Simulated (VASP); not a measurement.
# Si (P6/mmm) in VASP: further runs

Runs on Si. Level: PBE. Tasks: single point.

Program: VASP 6.6.1. These are calculated values, not measurements. Logs are shortened: lines on timing, memory, paths and dates and some standing lists are left out, and cuts for length are marked.

**1. The cell of the first run**

Symmetry: P6/mmm, No. 191, hexagonal system. The conventional cell has a = 2.484 Å, b = 2.484 Å, c = 2.333 Å, α = 90.00°, β = 90.00°, γ = 120.00°. Within 3.1 Å of Si (site symmetry 6/mmm) lie 8 Si at 2.33 to 2.48 Å.

**2. Single point, PBE**

The input, INCAR:

```
  ALGO = Normal
  EDIFF = 1E-6
  ENCUT = 500
  GGA = PE
  GGA_COMPAT = F
  ISIF = 2
  ISMEAR = -1
  LASPH = T
  LCHARG = F
  LREAL = F
  LWAVE = F
  NBANDS = 8
  NELM = 120
  PREC = Accurate
  SIGMA = 0.1
```

The input, KPOINTS:

```
k-points
0
Gamma
  13 13 12
```

The input, POSCAR:

```
Si
1.0
    2.4841612157      0.0000000000      0.0000000000
   -1.2420806078      2.1513465278      0.0000000000
    0.0000000000      0.0000000000      2.3327718895
Si
1
Direct
    0.0000000000      0.0000000000      0.0000000000
```

Potentials or basis: VASP PAW PBE potentials, release 64 (Si).

Command:

```
> cat potpaw_PBE.64/Si/POTCAR > POTCAR
> mpirun -np 1 vasp_std > vasp.out
```

OUTCAR:

```text
EDIFF = 1E-6
   ENCUT = 500
   GGA = PE
   ISIF = 2
   ISMEAR = -1
   LASPH = T
   LREAL = F
   NELM = 120
   PREC = Accurate

 ion  position               nearest neighbor table
   1  0.000  0.000  0.000-

  LATTYP: Found a hexagonal cell.
 ALAT       =     2.4841612157
 C/A-ratio  =     0.9390581717

  Lattice vectors:

 A1 = (   2.4841612157,   0.0000000000,   0.0000000000)
 A2 = (  -1.2420806078,   2.1513465278,   0.0000000000)
 A3 = (   0.0000000000,   0.0000000000,   2.3327718895)

Analysis of symmetry for initial positions (statically):
=====================================================================
 Subroutine PRICEL returns:
 Original cell was already a primitive cell.

 Routine SETGRP: Setting up the symmetry group for a
 hexagonal supercell.

 Subroutine GETGRP returns: Found 24 space group operations
 (whereof 24 operations were pure point group operations)
 out of a pool of 24 trial point group operations.

The static configuration has the point symmetry D_6h.

Analysis of symmetry for dynamics (positions and initial velocities):
=====================================================================
 Subroutine PRICEL returns:
 Original cell was already a primitive cell.

 Routine SETGRP: Setting up the symmetry group for a
 hexagonal supercell.

 Subroutine GETGRP returns: Found 24 space group operations
 (whereof 24 operations were pure point group operations)
 out of a pool of 24 trial point group operations.

The dynamic configuration has the point symmetry D_6h.

 Subroutine INISYM returns: Found 24 space group operations
 (whereof 24 operations are pure point group operations),
 and found     1 'primitive' translations

----------------------------------------------------------------------------------------

                                     Primitive cell

  volume of cell :      12.4670

  direct lattice vectors                    reciprocal lattice vectors
     2.484161216  0.000000000  0.000000000     0.402550363  0.232412581  0.000000000
    -1.242080608  2.151346528  0.000000000     0.000000000  0.464825163  0.000000000
     0.000000000  0.000000000  2.332771890     0.000000000  0.000000000  0.428674576

  length of vectors
     2.484161216  2.484161049  2.332771890     0.464825132  0.464825163  0.428674576

  position of ions in fractional coordinates (direct lattice)
     0.000000000  0.000000000  0.000000000

  ion indices of the primitive-cell ions
   primitive index   ion index
                 1           1

----------------------------------------------------------------------------------------

 KPOINTS: k-points

Automatic generation of k-mesh.
 Grid dimensions read from file:
 generate k-points for:   13   13   12

 Generating k-lattice:

  Cartesian coordinates                     Fractional coordinates (reciprocal lattice)
     0.030965413  0.017877891  0.000000000     0.076923077  0.000000000  0.000000000
     0.000000000  0.035755782  0.000000000     0.000000000  0.076923077  0.000000000
     0.000000000  0.000000000  0.035722881     0.000000000  0.000000000  0.083333333

  Length of vectors
     0.035755779  0.035755782  0.035722881

  Shift w.r.t. Gamma in fractional coordinates (k-lattice)
     0.000000000  0.000000000  0.000000000

 Subroutine IBZKPT returns following result:
 ===========================================

 Found    147 irreducible k-points:

 Following reciprocal coordinates:
            Coordinates               Weight
  0.000000  0.000000  0.000000      1.000000
  0.076923  0.000000  0.000000      6.000000
  0.153846  0.000000  0.000000      6.000000
  0.230769 -0.000000  0.000000      6.000000
  0.307692  0.000000  0.000000      6.000000
  0.384615 -0.000000  0.000000      6.000000
[... 16 lines left out ...]
  0.076923  0.000000  0.083333     12.000000
  0.153846  0.000000  0.083333     12.000000
 [... further k-points ...]
   k-points           NKPTS =    147   k-points in BZ     NKDIM =    147   number of bands    NBANDS=      8
   number of dos      NEDOS =    301   number of ions     NIONS =      1
   total plane-waves  NPLWV =   5832
   dimension x,y,z NGX =    18 NGY =   18 NGZ =   18
   dimension x,y,z NGXF=    36 NGYF=   36 NGZF=   36
   ions per type =               1
   NGX,Y,Z   is equivalent  to a cutoff of  12.05, 12.05, 12.83 a.u.
   NGXF,Y,Z  is equivalent  to a cutoff of  24.09, 24.09, 25.66 a.u.
 SYSTEM =  unknown system
   PREC   = accura    normal or accurate (medium, high low for compatibility)
   ISTART =      0    job   : 0-new  1-cont  2-samecut
   ICHARG =      2    charge: 1-file 2-atom 10-const
   ISPIN  =      1    spin polarized calculation?
   LNONCOLLINEAR =      F non collinear calculations
   LSORBIT =      F    spin-orbit coupling
   LASPH  =      T    aspherical Exc in radial PAW
   ENCUT  =  500.0 eV  36.75 Ry    6.06 a.u.   4.53  4.53  4.25*2*pi/ulx,y,z
   NELM   =    120;   NELMIN=  2; NELMDL= -5     # of ELM steps
   EDIFF  = 0.1E-05   stopping-criterion for ELM
   LREAL  =      F    real-space projection
   EDIFFG = 0.1E-04   stopping-criterion for IOM
   NSW    =      0    number of steps for IOM
   IBRION =     -1    ionic relax: 0-MD 1-quasi-New 2-CG
   NFREE  =      0    steps in history (QN), initial steepest desc. (CG)
   ISIF   =      2    stress and relaxation
   ISYM   =      2    0-nonsym 1-usesym 2-fastsym
   POTIM  = 0.5000    time-step for ionic-motion
   TEBEG  =    0.0;   TEEND  =   0.0 temperature during run
   PSTRESS=    0.0 pullay stress
   NELECT =       4.0000    total number of electrons
   NUPDOWN=      -1.0000    fix difference up-down
   EMIN   =  10.00;   EMAX   =-10.00  energy-range for DOS
   EFERMI =   0.00;   METHOD = LEGACY
   ISMEAR =    -1;   SIGMA  =   0.10  broadening in eV -4-tet -1-fermi 0-gaus
   EFERMI_NEDOS =   21; number of points for ismear=-14 and -15
   IALGO  =     38    algorithm
   IMIX   =      4    mixing-type and parameters
     AMIX     =   0.40;   BMIX     =  1.00
     AMIX_MAG =   1.60;   BMIX_MAG =  1.00
  volume/ion in A,a.u.               =      12.47        84.13
  Fermi-wavevector in a.u.,A,eV,Ry     =   1.120746  2.117904 17.089904  1.256073
  Thomas-Fermi vector in A             =   2.257395
   LORBIT       =      0    0 simple, 1 ext, 2 COOP (PROOUT), +10 PAW based schemes
   GGA     = PE    functional components
   LHFCALC =     F    Hartree Fock is set to
   AEXX    =    0.0000 exact exchange contribution
   IVDW    =     0    specifies the selected vdW correction
   LEPSILON=     F    determine dielectric tensor
   LRPA    =     F    only Hartree local field effects (RPA)
 non-spin polarized calculation
  energy-cutoff  :      500.00
  volume of cell :       12.47
 maximum number of plane-waves:       332
 NGX is ok and might be reduce to    18
   NGX =  9   NGY =  9   NGZ =  9

 number of electron       4.0000000 magnetization

 Free energy of the ion-electron system (eV)
  ---------------------------------------------------
  ext. energy  EPLUGINS =         0.00000000
  ---------------------------------------------------
  free energy    TOTEN  =        -4.90623107 eV

  energy without entropy =       -4.89316045  energy(sigma->0) =       -4.89969576

 E-fermi :  11.9577     XC(G=0): -11.7409

 val. band max:       11.9163865175   @ k =   0.3846   0.0769   0.4167
 cond. band min:      11.9594340452   @ k =   0.3077   0.2308   0.3333
 fundamental gap:      0.0430475277
 Fermi energy:        11.9577007100

 k-point     1 :       0.0000    0.0000    0.0000
  band No.  band energies     occupation
      1      -3.7332      2.00000
      2      19.5734      0.00000
      3      21.2436      0.00000
      4      24.1666      0.00000
      5      24.1666      0.00000
      6      24.8633      0.00000
      7      24.8633      0.00000
      8      30.5998      0.00000

 k-point     2 :       0.0769    0.0000    0.0000
  band No.  band energies     occupation
      1      -3.5478      2.00000
      2      19.0861      0.00000
      3      21.3971      0.00000
      4      22.1231      0.00000
      5      22.6001      0.00000
      6      25.5346      0.00000
      7      26.7458      0.00000
      8      32.5050      0.00000

 k-point     3 :       0.1538    0.0000    0.0000
  band No.  band energies     occupation
      1      -2.9926      2.00000
      2      16.9212      0.00000
      3      20.5859      0.00000
      4      21.0469      0.00000
      5      21.8575      0.00000
      6      25.7835      0.00000
      7      29.2418      0.00000
      8      35.4596      0.00000

 k-point     4 :       0.2308   -0.0000    0.0000
  band No.  band energies     occupation
      1      -2.0711      2.00000
      2      13.7864      0.00000
      3      19.8005      0.00000
      4      19.8643      0.00000
      5      22.6244      0.00000
      6      26.3128      0.00000
      7      32.0371      0.00000
      8      35.9433      0.00000

 k-point     5 :       0.3077    0.0000    0.0000
  band No.  band energies     occupation
      1      -0.7893      2.00000
      2      10.6584      2.00000
      3      18.8665      0.00000
      4      19.2856      0.00000
      5      23.6953      0.00000
      6      27.3315      0.00000
      7      33.4138      0.00000
      8      35.0717      0.00000
[... 177 lines left out ...]
 k-point    22 :       0.0000    0.0000    0.0833
  band No.  band energies     occupation
      1      -3.5500      2.00000
      2      16.9211      0.00000
      3      23.8185      0.00000
      4      24.3048      0.00000
      5      24.3048      0.00000
      6      25.0122      0.00000
      7      25.0122      0.00000
      8      30.7782      0.00000

 k-point    23 :       0.0769    0.0000    0.0833
  band No.  band energies     occupation
      1      -3.3647      2.00000
      2      16.9282      0.00000
      3      21.5752      0.00000
      4      22.7466      0.00000
      5      23.8148      0.00000
      6      26.0925      0.00000
      7      26.8844      0.00000
      8      32.6780      0.00000

 k-point    24 :       0.1538    0.0000    0.0833
  band No.  band energies     occupation
      1      -2.8100      2.00000
      2      16.3874      0.00000
      3      18.9885      0.00000
      4      21.1964      0.00000
      5      23.0610      0.00000
      6      27.0771      0.00000
      7      29.3701      0.00000
      8      35.2909      0.00000

 [... further k-points ...]
[... 5 lines left out ...]
  --------------------------------------------------------------------------------------
  -------------------------------------------------------------------------------------
  Total        2.2051233      2.2051229      2.8915885      0.0000000     -0.0000000      0.0000000
  in kB      283.3877294    283.3876788    371.6076570      0.0000000     -0.0000000      0.0000000
  external PRESSURE =     312.7943550 kB  Pullay stress =       0.0000000 kB

 VOLUME and BASIS-vectors are now :
 -----------------------------------------------------------------------------
  energy-cutoff  :      500.00
  volume of cell :       12.47
      direct lattice vectors                 reciprocal lattice vectors
     2.484161216  0.000000000  0.000000000     0.402550363  0.232412581  0.000000000
    -1.242080608  2.151346528  0.000000000     0.000000000  0.464825163  0.000000000
     0.000000000  0.000000000  2.332771890     0.000000000  0.000000000  0.428674576

 POSITION                                       TOTAL-FORCE (eV/Angst)
 -----------------------------------------------------------------------------------
      0.00000      0.00000      0.00000         0.000000      0.000000      0.000000
 -----------------------------------------------------------------------------------
    total drift:                                0.000000      0.000000      0.000000

  FREE ENERGIE OF THE ION-ELECTRON SYSTEM (eV)
  ---------------------------------------------------
  free  energy   TOTEN  =        -4.9062310726 eV

  energy  without entropy=       -4.8931604496  energy(sigma->0) =       -4.89969576
```

It took 6.1 s on 1 thread of Intel Xeon Platinum 8488C (Sapphire Rapids), shared host; peak memory 0.12 GiB.

What came out:

| Property | Result |
| --- | --- |
| Free energy | -4.9062 eV |
| Pressure | 31.3 GPa |
| Band gap on the k mesh | zero (band 2 reaches 19.57 eV, above the bottom of band 3 at 7.31 eV) |

Stress tensor (GPa, compression positive):
```
28.34  0.00  0.00
 0.00 28.34  0.00
 0.00  0.00 37.16
```

**3. Single point, PBE**

This run uses another cell than the first one, of 12.86 Å³/atom, 1.032 times its volume.

The input, INCAR:

```
  PREC = Accurate
  ENCUT = 500
  EDIFF = 1E-6
  ISMEAR = -1
  SIGMA = 0.1
  LREAL = F
  LASPH = T
  NELM = 120
  ALGO = Normal
  ISIF = 2
  LWAVE = F
  LCHARG = T
  GGA = PE
  LELF = T
  LVHAR = T
  NBANDS = 8
  GGA_COMPAT = F
```

The input, KPOINTS:

```
Automatic mesh
0
Gamma
  13 13 12
```

The input, POSCAR:

```
Si
1.0
    2.5100397574      0.0000000000      0.0000000000
   -1.2550198787      2.1737580004      0.0000000000
    0.0000000000      0.0000000000      2.3570733456
Si
1
Direct
    0.0000000000      0.0000000000      0.0000000000
```

Potentials or basis: VASP PAW PBE potentials, release 64 (Si).

Command:

```
> cat potpaw_PBE.64/Si/POTCAR > POTCAR
> mpirun -np 1 vasp_std > vasp.out
```

It took 10 s on 1 thread of Intel Xeon Platinum 8488C (Sapphire Rapids), shared host; peak memory 0.12 GiB.

It converged, with:

| Property | Result |
| --- | --- |
| Free energy | -4.9745 eV |
| Pressure | 24.4 GPa |
| Band gap on the k mesh | zero (band 2 reaches 19.10 eV, above the bottom of band 3 at 7.01 eV) |

Stress tensor (GPa, compression positive):
```
21.96  0.00  0.00
 0.00 21.96  0.00
 0.00  0.00 29.36
```

Levels at points of the mesh, in eV from the Fermi level:
| k point | band 1 | band 2 | band 3 | band 4 | band 5 | band 6 |
| --- | --- | --- | --- | --- | --- | --- |
| (0.00, 0.00, 0.00) | -15.39 | 7.59 | 9.04 | 11.82 | 11.82 | 12.77 |
| (0.00, 0.00, 0.50) | -9.77 | -8.18 | 15.87 | 15.87 | 16.24 | 16.24 |

**4. Single point, PBE**

This run uses another cell than the first one, of 13.25 Å³/atom, 1.063 times its volume.

The input, INCAR:

```
SYSTEM = Si
ALGO = Normal ; EDIFF = 1E-6
ENCUT = 500 ; GGA = PE
GGA_COMPAT = .FALSE. ; ISIF = 2
ISMEAR = -1 ; LASPH = .TRUE.
LCHARG = .FALSE. ; LREAL = .FALSE.
LWAVE = .FALSE. ; NBANDS = 8
NELM = 120 ; PREC = Accurate
SIGMA = 0.1
```

The input, KPOINTS:

```
k-points
0
G
  13 13 12
  0 0 0
```

The input, POSCAR:

```
Si
1.0
    2.5353954105      0.0000000000      0.0000000000
   -1.2676977053      2.1957166381      0.0000000000
    0.0000000000      0.0000000000      2.3808837788
Si
1
Direct
    0.0000000000      0.0000000000      0.0000000000
```

Potentials or basis: VASP PAW PBE potentials, release 64 (Si).

Command:

```
> cat potpaw_PBE.64/Si/POTCAR > POTCAR
> mpirun -np 1 vasp_std > vasp.out
```

OUTCAR:

```text
SYSTEM = Si
   EDIFF = 1E-6
   ENCUT = 500
   GGA = PE
   ISIF = 2
   ISMEAR = -1
   LASPH = .TRUE.
   LREAL = .FALSE.
   NELM = 120
   PREC = Accurate

 ion  position               nearest neighbor table
   1  0.000  0.000  0.000-

  LATTYP: Found a hexagonal cell.
 ALAT       =     2.5353954105
 C/A-ratio  =     0.9390581717

  Lattice vectors:

 A1 = (   2.5353954105,   0.0000000000,   0.0000000000)
 A2 = (  -1.2676977053,   2.1957166381,   0.0000000000)
 A3 = (   0.0000000000,   0.0000000000,   2.3808837788)

Analysis of symmetry for initial positions (statically):
=====================================================================
 Subroutine PRICEL returns:
 Original cell was already a primitive cell.

 Routine SETGRP: Setting up the symmetry group for a
 hexagonal supercell.

 Subroutine GETGRP returns: Found 24 space group operations
 (whereof 24 operations were pure point group operations)
 out of a pool of 24 trial point group operations.

The static configuration has the point symmetry D_6h.

Analysis of symmetry for dynamics (positions and initial velocities):
=====================================================================
 Subroutine PRICEL returns:
 Original cell was already a primitive cell.

 Routine SETGRP: Setting up the symmetry group for a
 hexagonal supercell.

 Subroutine GETGRP returns: Found 24 space group operations
 (whereof 24 operations were pure point group operations)
 out of a pool of 24 trial point group operations.

The dynamic configuration has the point symmetry D_6h.

 Subroutine INISYM returns: Found 24 space group operations
 (whereof 24 operations are pure point group operations),
 and found     1 'primitive' translations

[... 104 lines left out ...]
   NUPDOWN=      -1.0000    fix difference up-down
   EMIN   =  10.00;   EMAX   =-10.00  energy-range for DOS
   EFERMI =   0.00;   METHOD = LEGACY
   ISMEAR =    -1;   SIGMA  =   0.10  broadening in eV -4-tet -1-fermi 0-gaus
   EFERMI_NEDOS =   21; number of points for ismear=-14 and -15
   IALGO  =     38    algorithm
   IMIX   =      4    mixing-type and parameters
     AMIX     =   0.40;   BMIX     =  1.00
     AMIX_MAG =   1.60;   BMIX_MAG =  1.00
  volume/ion in A,a.u.               =      13.25        89.45
  Fermi-wavevector in a.u.,A,eV,Ry     =   1.098099  2.075106 16.406191  1.205821
  Thomas-Fermi vector in A             =   2.234470
   LORBIT       =      0    0 simple, 1 ext, 2 COOP (PROOUT), +10 PAW based schemes
   GGA     = PE    functional components
   LHFCALC =     F    Hartree Fock is set to
   AEXX    =    0.0000 exact exchange contribution
   IVDW    =     0    specifies the selected vdW correction
   LEPSILON=     F    determine dielectric tensor
   LRPA    =     F    only Hartree local field effects (RPA)
 non-spin polarized calculation
  energy-cutoff  :      500.00
  volume of cell :       13.25
 maximum number of plane-waves:       357
   NGX =  9   NGY =  9   NGZ =  9

 number of electron       4.0000000 magnetization

 Free energy of the ion-electron system (eV)
  ---------------------------------------------------
  ext. energy  EPLUGINS =         0.00000000
  ---------------------------------------------------
  free energy    TOTEN  =        -5.02715785 eV

  energy without entropy =       -5.01346543  energy(sigma->0) =       -5.02031164

 E-fermi :  11.0847     XC(G=0): -11.4850

 val. band max:       11.0302769991   @ k =   0.3846   0.2308   0.3333
 cond. band min:      11.1360539196   @ k =   0.3077   0.2308   0.3333
 fundamental gap:      0.1057769204
 Fermi energy:        11.0847091631

 k-point     1 :       0.0000    0.0000    0.0000
  band No.  band energies     occupation
      1      -4.0158      2.00000
      2      18.6540      0.00000
      3      19.8857      0.00000
      4      22.5417      0.00000
      5      22.5417      0.00000
      6      23.7269      0.00000
      7      23.7269      0.00000
      8      29.3176      0.00000
[... 243 lines left out ...]
 k-point    24 :       0.1538    0.0000    0.0833
  band No.  band energies     occupation
      1      -3.1302      2.00000
      2      15.3941      0.00000
      3      17.8673      0.00000
      4      19.8815      0.00000
      5      21.8243      0.00000
      6      25.5950      0.00000
      7      27.8716      0.00000
      8      33.4512      0.00000

 [... further k-points ...]
[... 5 lines left out ...]
  --------------------------------------------------------------------------------------
  -------------------------------------------------------------------------------------
  Total        1.3630040      1.3630038      1.8754716     -0.0000000     -0.0000000      0.0000000
  in kB      164.7583849    164.7583555    226.7048861     -0.0000000     -0.0000000      0.0000000
  external PRESSURE =     185.4072088 kB  Pullay stress =       0.0000000 kB

 VOLUME and BASIS-vectors are now :
 -----------------------------------------------------------------------------
  energy-cutoff  :      500.00
  volume of cell :       13.25
      direct lattice vectors                 reciprocal lattice vectors
     2.535395411  0.000000000  0.000000000     0.394415796  0.227716087  0.000000000
    -1.267697705  2.195716638  0.000000000     0.000000000  0.455432173  0.000000000
     0.000000000  0.000000000  2.380883779     0.000000000  0.000000000  0.420012102

 POSITION                                       TOTAL-FORCE (eV/Angst)
 -----------------------------------------------------------------------------------
      0.00000      0.00000      0.00000        -0.000000      0.000000      0.000000
 -----------------------------------------------------------------------------------
    total drift:                                0.000000      0.000000      0.000000

  FREE ENERGIE OF THE ION-ELECTRON SYSTEM (eV)
  ---------------------------------------------------
  free  energy   TOTEN  =        -5.0271578487 eV

  energy  without entropy=       -5.0134654260  energy(sigma->0) =       -5.02031164
```

Wall time 6 s (1 thread of Intel Xeon Platinum 8488C (Sapphire Rapids), shared host); peak memory 0.12 GiB.

What came out:

* Free energy: -5.0272 eV
* Pressure: 18.5 GPa
* Band gap on the k mesh: zero (band 2 reaches 18.65 eV, above the bottom of band 3 at 6.73 eV)

(Part 1 of 2 ends here.)
